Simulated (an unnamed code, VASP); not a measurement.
# Mg32H63 (V_H, layer 3): VASP beside the unnamed code

One calculation is typed for both programs; each brings its own data sets and cutoff. How far apart do they land? The cell is taken from a series of runs on this material, whose earlier steps may have relaxed or scaled it; both programs get it as it stands.

Method: plane waves, with VASP 6.6.1 beside it; single point at LDA, in the unnamed code.

### 1. The starting structure

The cell holds 95 atoms: 32 Mg and 63 H. Cell: a = 8.958 Å, b = 10.785 Å, c = 22.000 Å, α = 90.0°, β = 90.0°, γ = 90.0°. It derives from MgH2 (MgH2 (Pbcn)), repeated 2×2×1. Vacuum lies along c. Nearest the centre at fractional (0.634, 0.556, 0.591): Mg16 at 1.86 Å, Mg31 at 1.89 Å, Mg21 at 2.02 Å, H73 at 2.50 Å, H93 at 2.60 Å, H68 at 2.68 Å, H90 at 2.68 Å, H76 at 2.68 Å.

### 2. The unnamed code: single point, LDA

The unnamed code runs on its default PAW (the set named soft_2) files.

With cell and atoms fixed, the geometry can't cause a difference; cores, projectors, grids and the points listed under the comparison can.

input.yaml reads:

```yaml
crystal:
  lattice:
    - [8.958144, 0.0, 0.0]
    - [0.0, 10.785244, 0.0]
    - [0.0, 0.0, 22.0]
  atoms:
    - { symbol: Mg, position: [0.27290864, 0.41184818, 0.33171087] }
    - { symbol: Mg, position: [0.50390282, 0.33073686, 0.44319872] }
[... 2 atom lines left out ...]
    - { symbol: Mg, position: [0.25432097, 0.41799897, 0.55638715] }
    - { symbol: Mg, position: [0.52261848, 0.33885126, 0.66688871] }
[... 1 atom line left out ...]
    - { symbol: Mg, position: [0.49435957, 0.16737663, 0.55616513] }
[... 1 atom line left out ...]
    - { symbol: H, position: [0.10245753, 0.31087446, 0.36297944] }
    - { symbol: H, position: [0.35503095, 0.27786844, 0.29206774] }
[... 2 atom lines left out ...]
    - { symbol: H, position: [0.11358816, 0.19373694, 0.48183122] }
    - { symbol: H, position: [0.38449661, 0.19210627, 0.40875567] }
    - { symbol: H, position: [0.14666707, 0.0606802, 0.3632635] }
[... 4 atom lines left out ...]
    - { symbol: H, position: [0.36344578, 0.05364574, 0.5177119] }
    - { symbol: H, position: [0.145149, 0.22068966, 0.7072445] }
[... 4 atom lines left out ...]
    - { symbol: Mg, position: [0.24438528, 0.58061779, 0.44329288] }
[... 1 atom line left out ...]
    - { symbol: Mg, position: [0.25506395, 0.91682931, 0.55661145] }
    - { symbol: Mg, position: [0.52433045, 0.83626194, 0.66842193] }
    - { symbol: Mg, position: [0.22561764, 0.5864834, 0.66821791] }
    - { symbol: Mg, position: [0.49745758, 0.6650787, 0.55688566] }
    - { symbol: H, position: [0.36497104, 0.94203239, 0.40892909] }
[... 7 atom lines left out ...]
    - { symbol: H, position: [0.35317779, 0.93704614, 0.63653732] }
[... 1 atom line left out ...]
    - { symbol: H, position: [0.38768249, 0.80304764, 0.51871217] }
    - { symbol: H, position: [0.10644495, 0.97090597, 0.70801177] }
[... 2 atom lines left out ...]
    - { symbol: H, position: [0.40013183, 0.68502161, 0.6374639] }
[... 7 atom lines left out ...]
    - { symbol: Mg, position: [0.72503901, 0.08787312, 0.66769381] }
[... 1 atom line left out ...]
    - { symbol: H, position: [0.86403405, 0.44194624, 0.40897903] }
[... 1 atom line left out ...]
    - { symbol: H, position: [0.8547984, 0.27747487, 0.29209029] }
[... 1 atom line left out ...]
    - { symbol: H, position: [0.89408464, 0.02740692, 0.2920333] }
[... 1 atom line left out ...]
    - { symbol: H, position: [0.88480001, 0.19201468, 0.40865712] }
    - { symbol: H, position: [0.6466057, 0.06065967, 0.36324242] }
    - { symbol: H, position: [0.85002704, 0.43976904, 0.63545916] }
[... 2 atom lines left out ...]
    - { symbol: H, position: [0.60122657, 0.47463602, 0.7058983] }
[... 1 atom line left out ...]
    - { symbol: H, position: [0.64448492, 0.22351068, 0.70687573] }
[... 2 atom lines left out ...]
    - { symbol: Mg, position: [0.7730876, 0.91154505, 0.3320214] }
    - { symbol: Mg, position: [1.00429984, 0.83027842, 0.4434454] }
    - { symbol: Mg, position: [0.74445275, 0.58068132, 0.44344944] }
    - { symbol: Mg, position: [0.97594789, 0.66169137, 0.33183614] }
[... 1 atom line left out ...]
    - { symbol: Mg, position: [1.02422457, 0.83732754, 0.66822218] }
    - { symbol: Mg, position: [0.72554078, 0.58955148, 0.66700735] }
[... 4 atom lines left out ...]
    - { symbol: H, position: [0.63582697, 0.9441692, 0.48218156] }
[... 1 atom line left out ...]
    - { symbol: H, position: [0.61410071, 0.69393558, 0.4821606] }
    - { symbol: H, position: [0.8845276, 0.69220867, 0.40868146] }
[... 1 atom line left out ...]
    - { symbol: H, position: [0.85320548, 0.93907449, 0.6367894] }
    - { symbol: H, position: [0.61712982, 0.80424281, 0.59171687] }
    - { symbol: H, position: [0.88548005, 0.80424612, 0.51796487] }
[... 1 atom line left out ...]
    - { symbol: H, position: [0.86200259, 0.5545245, 0.51814252] }
    - { symbol: H, position: [0.64716491, 0.72261289, 0.70883658] }
    - { symbol: H, position: [0.89729845, 0.68945885, 0.63682868] }
basis:
  ecutwfc: 420
  xc_grid: 2
hamiltonian:
  xc: lda
kpoints:
  mp_grid: { grid: [2, 2, 1] }
magnetization:
  spin_polarized: true
  initial_magnetization: 1
  spin_locking: { lock_magnetization: hard }
scf:
  occupations: { method: fermi_dirac, width: 0.01 }
  max_iter: 80
output:
  forces: true
  eigenvalues: true
  eigenstates: { localisation: true }
  populations: true
checkpoint:
  write: "../layer3_M1.point.lda.run"
  compress: false
  write_wavefunctions: false
  write_every: 100000
```

Run with:

```sh
> dft run input.yaml --threads 4 --pin off --max-ram 15073MiB --backend cpu --events-out ev --progress --plain --runs-dir out
```

Numbers of over 12 decimals in the logs are rounded to 6 here.

Log:

```text
Engine: dft, aarch64-unknown-linux-gnu
Pseudopotentials: kind: paw
Pseudopotential: Mg, paw, valence charge 10, recommended cutoff 420 eV (normal), Mg.paw
Pseudopotential: H, paw, valence charge 1, recommended cutoff 420 eV (normal), H.paw
Functional definition: SPW92
  exchange = slater_x
  correlation = pw_c
Crystal: 95 atoms, lattice volume = 2125.547 Å³
Basis set: ecut = 420 eV, 41501 PW (Γ), exchange–correlation on 120×150×300 points (8 copies of the dense FFT grid, shifted against one another)
Bands: 287, of which v1, the nominal top of the filled ones, is band 192 counted from 1 (191 counted from 0)
Symmetry: 1 space group operations
Space group: P1 (ITA 1), of the structure as read, at distance tolerance 1.3e-4 Å
Magnetic group: BNS 1.1 (UNI 1), of the structure as read, at distance tolerance 1.3e-4 Å
k-points: 4
Non-local potential: Mg, projectors of the file, l = 0: 3, l = 1: 2, l = 2: 1
Non-local potential: H, projectors of the file, l = 0: 2, l = 1: 1
PAW form: soft (Blöchl's): semilocal exchange-correlation on the pseudo side does not see the compensation charge
PAW frozen core: Mg, regenerated for the run's functional, and the local potential with it (the file was generated under x = pbe(κ = 0.804, μ = 0.219515), c = pbe(β = 0.066725))
PAW one-centre angular grid: Mg, 110 points (default); XC on 64 Gauss nodes
PAW one-centre angular grid: H, 110 points (default); XC on 64 Gauss nodes
Initial density: superposition of atomic densities (neutral atoms: chi_scale 0, normalization atom)
Starting moments: Σ|m| = 1 μB on 95 of 95 sites
Initial wavefunctions: pseudopotential atomic-orbital guess
Functional: x = slater, c = lda
SCF iter   1: F=—  HF=-61867.214764 eV  |F-HF|=—  |Δ(HF+E_count)|=         —  Δρ=2.59e-2 (↑2.56e-2 ↓2.59e-2)  dr2=5.91e1  dr2_m=4.67e-2  M=1.000 μB ∫|m|=1.029 μB  β_m=0.30  ethr=3.10e-3  ⟨swp⟩=8.0  Hψ=10765  notcnv=0  defer=411
preconditioner: auto → Resta (q_TF=auto, 2.050 Å⁻¹)  ε∞=1.9  [insulator: Δε(μ)=0.841 eV  Ē_g=9.722 eV  σ=0.010 eV  W_gap=1.00  n_scr=304 (ndim 8)  ℏωp=9.1 eV  f_vac=0.467  D(μ)=0.00/eV (n_scr^D=0)  ε∞_Penn≈1.9  vacuum switching on, ρ_ref=6.9e-3 e/Å³]
spin=Collinear: Resta preconditioning applied to the charge; magnetization (m = ρ↑ − ρ↓) channel mixes plain (no charge-response kernel on spin).
SCF iter   2: F=—  HF=-61853.968211 eV  |F-HF|=—  |Δ(HF+E_count)|=    1.32e1  Δρ=1.65e-2 (↑1.62e-2 ↓1.65e-2)  dr2=2.51e1  dr2_m=2.66e-2  M=1.000 μB ∫|m|=1.021 μB  β_m=0.58  ethr=3.10e-3  ⟨swp⟩=2.0  Hψ=3089  notcnv=0  defer=700
SCF iter   3: F=—  HF=-61844.597026 eV  |F-HF|=—  |Δ(HF+E_count)|=    9.37e0  Δρ=1.69e-3 (↑1.69e-3 ↓1.62e-3)  dr2=1.24e-1  dr2_m=8.03e-4  M=1.000 μB ∫|m|=1.016 μB  β_m=0.71  ethr=3.10e-3  ⟨swp⟩=2.8  Hψ=3375  notcnv=0  defer=719
SCF iter   4: F=—  HF=-61844.625670 eV  |F-HF|=—  |Δ(HF+E_count)|=   2.86e-2  Δρ=3.84e-4 (↑3.84e-4 ↓3.81e-4)  dr2=2.62e-2  dr2_m=6.94e-5  M=1.000 μB ∫|m|=1.015 μB  β_m=0.71  ethr=3.23e-5  ⟨swp⟩=3.1  Hψ=2955  notcnv=0  defer=719
SCF iter   5: F=—  HF=-61844.624690 eV  |F-HF|=—  |Δ(HF+E_count)|=   9.80e-4  Δρ=1.07e-4 (↑1.07e-4 ↓1.07e-4)  dr2=1.76e-3  dr2_m=4.53e-6  M=1.000 μB ∫|m|=1.014 μB  β_m=0.69  ethr=6.83e-6  ⟨swp⟩=3.8  Hψ=2138  notcnv=0  defer=719
SCF iter   6: F=—  HF=-61844.624903 eV  |F-HF|=—  |Δ(HF+E_count)|=   2.13e-4  Δρ=1.91e-5 (↑1.91e-5 ↓1.90e-5)  dr2=5.76e-5  dr2_m=2.13e-7  M=1.000 μB ∫|m|=1.015 μB  β_m=0.81  ethr=4.60e-7  ⟨swp⟩=2.2  Hψ=2121  notcnv=0  defer=719
SCF iter   7: F=—  HF=-61844.624528 eV  |F-HF|=—  |Δ(HF+E_count)|=   3.75e-4  Δρ=5.66e-6 (↑5.66e-6 ↓5.64e-6)  dr2=6.78e-6  dr2_m=2.72e-8  M=1.000 μB ∫|m|=1.014 μB  β_m=0.78  ethr=1.50e-8  ⟨swp⟩=2.0  Hψ=2798  notcnv=0  defer=719
SCF iter   8: F=—  HF=-61844.624528 eV  |F-HF|=—  |Δ(HF+E_count)|=   2.67e-7  Δρ=1.69e-6 (↑1.69e-6 ↓1.60e-6)  dr2=6.39e-7  dr2_m=2.41e-9  M=1.000 μB ∫|m|=1.014 μB  β_m=0.75  ethr=1.77e-9  ⟨swp⟩=2.0  Hψ=2068  notcnv=0  defer=719
iter 9 did not close the SCF: its close was put off for the exchange–correlation potential of the local minority spin (scf_convergence_deferred on its scf_iter line)
SCF iter   9: F=-61844.624528 eV  HF=-61844.624528 eV  |F-HF|=1.87e-9  |Δ(HF+E_count)|=   1.09e-8  Δρ=3.25e-7 (↑3.25e-7 ↓3.21e-7)  dr2=1.37e-8  dr2_m=1.31e-10  M=1.000 μB ∫|m|=1.014 μB  β_m=0.74  ethr=2.61e-11  ⟨swp⟩=21.6  Hψ=16028  notcnv=0
SCF iter  10: F=-61844.624528 eV  HF=-61844.624528 eV  |F-HF|=4.95e-10  |Δ(HF+E_count)|=   5.38e-9  Δρ=8.77e-8 (↑8.10e-8 ↓8.77e-8)  dr2=7.42e-10  dr2_m=1.31e-11  M=1.000 μB ∫|m|=1.014 μB  ethr=3.57e-12  ⟨swp⟩=1.0  Hψ=4784  notcnv=0
SCF 1 converged in 10 iterations: F = -61844.624528 eV  dr2 = 7.42e-10
  greatest PAW one-centre occupation: 1.000 electrons in one spin orbital (limit 2), on the Mg atom at site 78 (counted from 0), in its partial waves of l = 1
SCF converged after 10 iterations
[...]
k-point 3 ↓: bands = [... 188 lower, -2.3951, -2.3935, -2.3910, 0.2039, 1.6306, 1.6336, 1.6477, 1.6709, ... 91 higher]
--- Löwdin populations: 95 sites ---
  site symbol       q [e]    m [muB]
     0     Mg      8.6028     0.0003
     1     Mg      8.5952     0.0018
     2     Mg      8.5930     0.0003
     3     Mg      8.6031     0.0000
     4     Mg      8.5930     0.0004
     5     Mg      8.6038     0.0017
     6     Mg      8.6036     0.0015
     7     Mg      8.5942     0.0008
     8      H      1.6739     0.0016
     9      H      1.6546     0.0002
    10      H      1.6194    -0.0000
    11      H      1.6600     0.0002
    12      H      1.6193     0.0001
    13      H      1.6606     0.0003
    14      H      1.6743     0.0001
    15      H      1.6549     0.0003
    16      H      1.6537     0.0008
    17      H      1.6746     0.0006
    18      H      1.6603     0.0004
    19      H      1.6165     0.0034
    20      H      1.6609     0.0000
    21      H      1.6213     0.0003
    22      H      1.6545     0.0013
    23      H      1.6736     0.0004
[...]
87      H      1.6543     0.0007
    88      H      1.6539     0.0024
    89      H      1.6654     0.0167
    90      H      1.6600     0.0006
    91      H      1.6190     0.0024
    92      H      1.6545     0.0113
    93      H      1.6222     0.0022
    94      H      1.6529     0.0102
  spilling = 0.008933 (of n_electrons = 383.000000)
```

Elapsed: 2.5 min, on 4 threads of Arm Neoverse V2, shared host; peak memory 9.6 GiB.

### 3. VASP: single point, LDA

The same cell, functional (in two slightly different forms), mesh and smearing now go to VASP, with its own data sets and cutoff.

Lines of VASP's logs that name or quote its potential files are left out.

INCAR reads:

```
SYSTEM = Mg32H63
PREC = Accurate
ENCUT = 400
EDIFF = 1E-05
NELM = 100
ISMEAR = -1
SIGMA = 0.01
LREAL = Auto
ALGO = Fast
GGA = CA
NBANDS = 130
ISPIN = 2
MAGMOM = 0 0 0 0 0 0 0 0 0 0 0 0 0 0 0 0.02 0 0 0 0 0.01 0 0 0 -0 0 0 0 0 0 0.02 0 0 0 -0 0 0 0 0 0 0 0 -0 0 0 -0 0 0 0 0 0 0 0 0 0 0 0 0 0 0 0.01 0 0.01 0 0 -0 -0 0 0 0 0 -0 0.01 0.01 0 0.01 0 0 0 0 0 -0 0 0 0 0 0 0 0 0.01 0 0 0.01 -0 0.01
LORBIT = 11
LWAVE = .FALSE.
LCHARG = .FALSE.
ISIF = 2
NUPDOWN = 1
```

POSCAR reads:

```
Mg32H63
1.0
    8.9581440000      0.0000000000      0.0000000000
    0.0000000000     10.7852440000      0.0000000000
    0.0000000000      0.0000000000     22.0000000000
Mg H
32 63
Direct
    0.2729086370      0.4118481763      0.3317108698
    0.5039028238      0.3307368611      0.4431987155
[... 2 atom lines left out ...]
    0.2543209701      0.4179989658      0.5563871501
    0.5226184849      0.3388512606      0.6668887093
[... 1 atom line left out ...]
    0.4943595653      0.1673766325      0.5561651318
[... 1 atom line left out ...]
    0.5044927351      0.8302206088      0.4436981008
    0.2443852806      0.5806177851      0.4432928846
[... 2 atom lines left out ...]
    0.5243304549      0.8362619358      0.6684219342
    0.2256176382      0.5864834013      0.6682179139
    0.4974575842      0.6650787014      0.5568856552
[... 4 atom lines left out ...]
    0.7555704175      0.4157205996      0.5557998528
    0.0232550112      0.3364044420      0.6677377272
[... 4 atom lines left out ...]
    0.7444527526      0.5806813217      0.4434494394
[... 1 atom line left out ...]
    0.7546427913      0.9177947087      0.5568476705
    0.0242245739      0.8373275424      0.6682221824
    0.7255407815      0.5895514842      0.6670073494
    0.9936368441      0.6680057675      0.5568964950
    0.3644316148      0.4425107045      0.4085336288
[... 7 atom lines left out ...]
    0.3497272248      0.4368757199      0.6368415490
[... 1 atom line left out ...]
    0.3853456076      0.3041772194      0.5176978867
    0.1015711882      0.4713912355      0.7075869485
[... 2 atom lines left out ...]
    0.3970375904      0.1877568783      0.6361231657
[... 7 atom lines left out ...]
    0.3843395635      0.6924667026      0.4088724609
[... 1 atom line left out ...]
    0.3531777879      0.9370461449      0.6365373233
[... 1 atom line left out ...]
    0.3876824939      0.8030476409      0.5187121732
[... 1 atom line left out ...]
    0.3637350076      0.5537805785      0.5176444696
[... 1 atom line left out ...]
    0.4001318308      0.6850216080      0.6374639039
    0.1345711545      0.5566017328      0.5910392685
    0.8640340479      0.4419462398      0.4089790261
[... 2 atom lines left out ...]
    0.6338988893      0.4451592702      0.4825395778
[... 1 atom line left out ...]
    0.6137777436      0.1945045758      0.4818539794
[... 2 atom lines left out ...]
    0.8500270387      0.4397690427      0.6354591611
    0.6133925898      0.3067849497      0.5901978262
    0.8861224587      0.3032415250      0.5173676720
    0.6012265737      0.4746360167      0.7058983046
[... 1 atom line left out ...]
    0.6444849195      0.2235106775      0.7068757264
    0.8960319934      0.1889025522      0.6362885563
[... 4 atom lines left out ...]
    0.6358269734      0.9441691978      0.4821815590
[... 1 atom line left out ...]
    0.6141007117      0.6939355841      0.4821605996
    0.8845275988      0.6922086656      0.4086814587
[... 1 atom line left out ...]
    0.8532054806      0.9390744882      0.6367894027
    0.6171298227      0.8042428124      0.5917168665
    0.8854800471      0.8042461163      0.5179648656
[... 1 atom line left out ...]
    0.8620025853      0.5545244951      0.5181425196
    0.6471649068      0.7226128939      0.7088365837
    0.8972984515      0.6894588498      0.6368286838
```

KPOINTS reads:

```
Automatic mesh
0
Gamma
2 2 1
0 0 0
```

Potentials, in the order of the species: Mg and H (LDA family, release 64).

Run with:

```sh
> export OMP_NUM_THREADS=5
> mpirun -np 1 vasp_std
```

Log:

```text
[banner, memory and clock lines left out]
running    1 mpi-ranks, on    1 nodes
[...]
Offloading initialized ...    1 GPUs detected
[...]
LDA part: xc-table for (Slater(with rela. corr.)+CA(PZ))
 , standard interpolation
 POSCAR, INCAR and KPOINTS ok, starting setup
[...]
entering main loop
       N       E                     dE             d eps       ncg     rms          rms(c)
DAV:   1     0.199040939962E+03    0.19904E+03   -0.31573E+04  2080   0.558E+02
DAV:   2    -0.257816863251E+03   -0.45686E+03   -0.42754E+03  2720   0.115E+02
DAV:   3    -0.311454871375E+03   -0.53638E+02   -0.53043E+02  2664   0.399E+01
DAV:   4    -0.312776655307E+03   -0.13218E+01   -0.13204E+01  2728   0.671E+00
[...]
RMM:  20    -0.287508063135E+03   -0.75240E-04   -0.52597E-06  2213   0.270E-03    0.142E-03
RMM:  21    -0.287508143718E+03   -0.80583E-04   -0.47032E-06  2384   0.237E-03    0.671E-04
RMM:  22    -0.287508147765E+03   -0.40467E-05   -0.22277E-07  1732   0.109E-03
   1 F= -.28750815E+03 E0= -.28750815E+03  d E =-.632709E-11  mag=     1.0008
```

Parts of OUTCAR (step 3):

```text
  FREE ENERGIE OF THE ION-ELECTRON SYSTEM (eV)
  ---------------------------------------------------
  free  energy   TOTEN  =      -287.5081477648 eV

  energy  without entropy=     -287.5081477648  energy(sigma->0) =     -287.50814776

 magnetization (x)
# of ion       s       p       d       tot
------------------------------------------
    1        0.000   0.000   0.000   0.000
    2        0.000   0.001   0.000   0.001
    3        0.000   0.000   0.000   0.000
    4       -0.000   0.000   0.000   0.000
    5        0.000   0.000   0.000   0.000
    6        0.001   0.000   0.001   0.002
    7        0.000   0.000   0.000   0.001
    8        0.000   0.001   0.000   0.001
    9        0.000   0.000   0.000   0.000
   10        0.000   0.000   0.000   0.001
   11        0.000   0.001   0.000   0.002
   12        0.000   0.000   0.000   0.000
   13        0.000   0.000   0.000   0.001
[...]
--------------------------------------------------
tot          0.128   0.066   0.014   0.209
```

The gap is read on the k-mesh alone, so it is an upper bound where the band edges lie off the mesh.

### 4. Differences

Known differences besides the PAW data sets themselves: VASP starts from the moments at which the unnamed code ended; the two LDA forms differ slightly; the data sets hold 383 valence electrons in the unnamed code (default PAW (the set named soft_2) files) and 127 in VASP; the cutoff is 420 eV in the unnamed code and 400 eV in VASP (PREC = Accurate, projectors in real space); the unnamed code makes its cores anew for this functional, VASP keeps those of its LDA data sets. Total energies have different zeros and are not compared.

Compared:

| quantity | unnamed code | VASP | difference |
| --- | --- | --- | --- |
| total moment (μB) | 1.00 | 1.00 | 0.00 |

Forces on 10 of the 95 atoms, picked by the larger force of the two programs (eV/Å; atoms numbered as in POSCAR):

```csv
atom,"unnamed code x, y, z","VASP x, y, z"
Mg1,"0.026, 0.016, 0.098","0.023, 0.020, 0.121"
Mg4,"-0.026, 0.010, 0.096","-0.023, 0.011, 0.118"
Mg7,"-0.030, -0.007, -0.102","-0.029, -0.008, -0.123"
Mg17,"0.022, 0.016, 0.099","0.019, 0.020, 0.121"
Mg20,"-0.023, 0.015, 0.099","-0.020, 0.017, 0.122"
Mg22,"0.021, -0.011, -0.102","0.017, -0.014, -0.125"
Mg23,"-0.021, -0.008, -0.096","-0.018, -0.011, -0.119"
Mg25,"0.023, 0.005, 0.096","0.020, 0.008, 0.118"
Mg28,"-0.021, 0.013, 0.102","-0.017, 0.014, 0.125"
Mg30,"0.018, -0.015, -0.103","0.015, -0.017, -0.125"
```

The forces differ by 5.6 meV/Å r.m.s., which is 15.1 % of the r.m.s. force of 0.04 eV/Å (both taken over all components).

### 5. Results

- r.m.s. force difference (single point, LDA): 5.6 meV/Å

The r.m.s. force difference is 5.6 meV/Å (single point, LDA), within the 12 meV/Å picked in this series as the mark of a large difference. Differences of this kind measure data sets and numerical settings, not the functional's error against experiment.

[Lines on the potential files, build, host, timing and source positions are cut from VASP's logs without a mark.]

[Logs are printed without paths, hosts, clocks, repeated set-up lines and the standing remarks that a program may print on its own settings, such as how far it seeks lower states.]

[Hosts, paths, dates, database ids (printed as entryN), source tags and the programs' standing remarks are cut or masked in the printed files.]
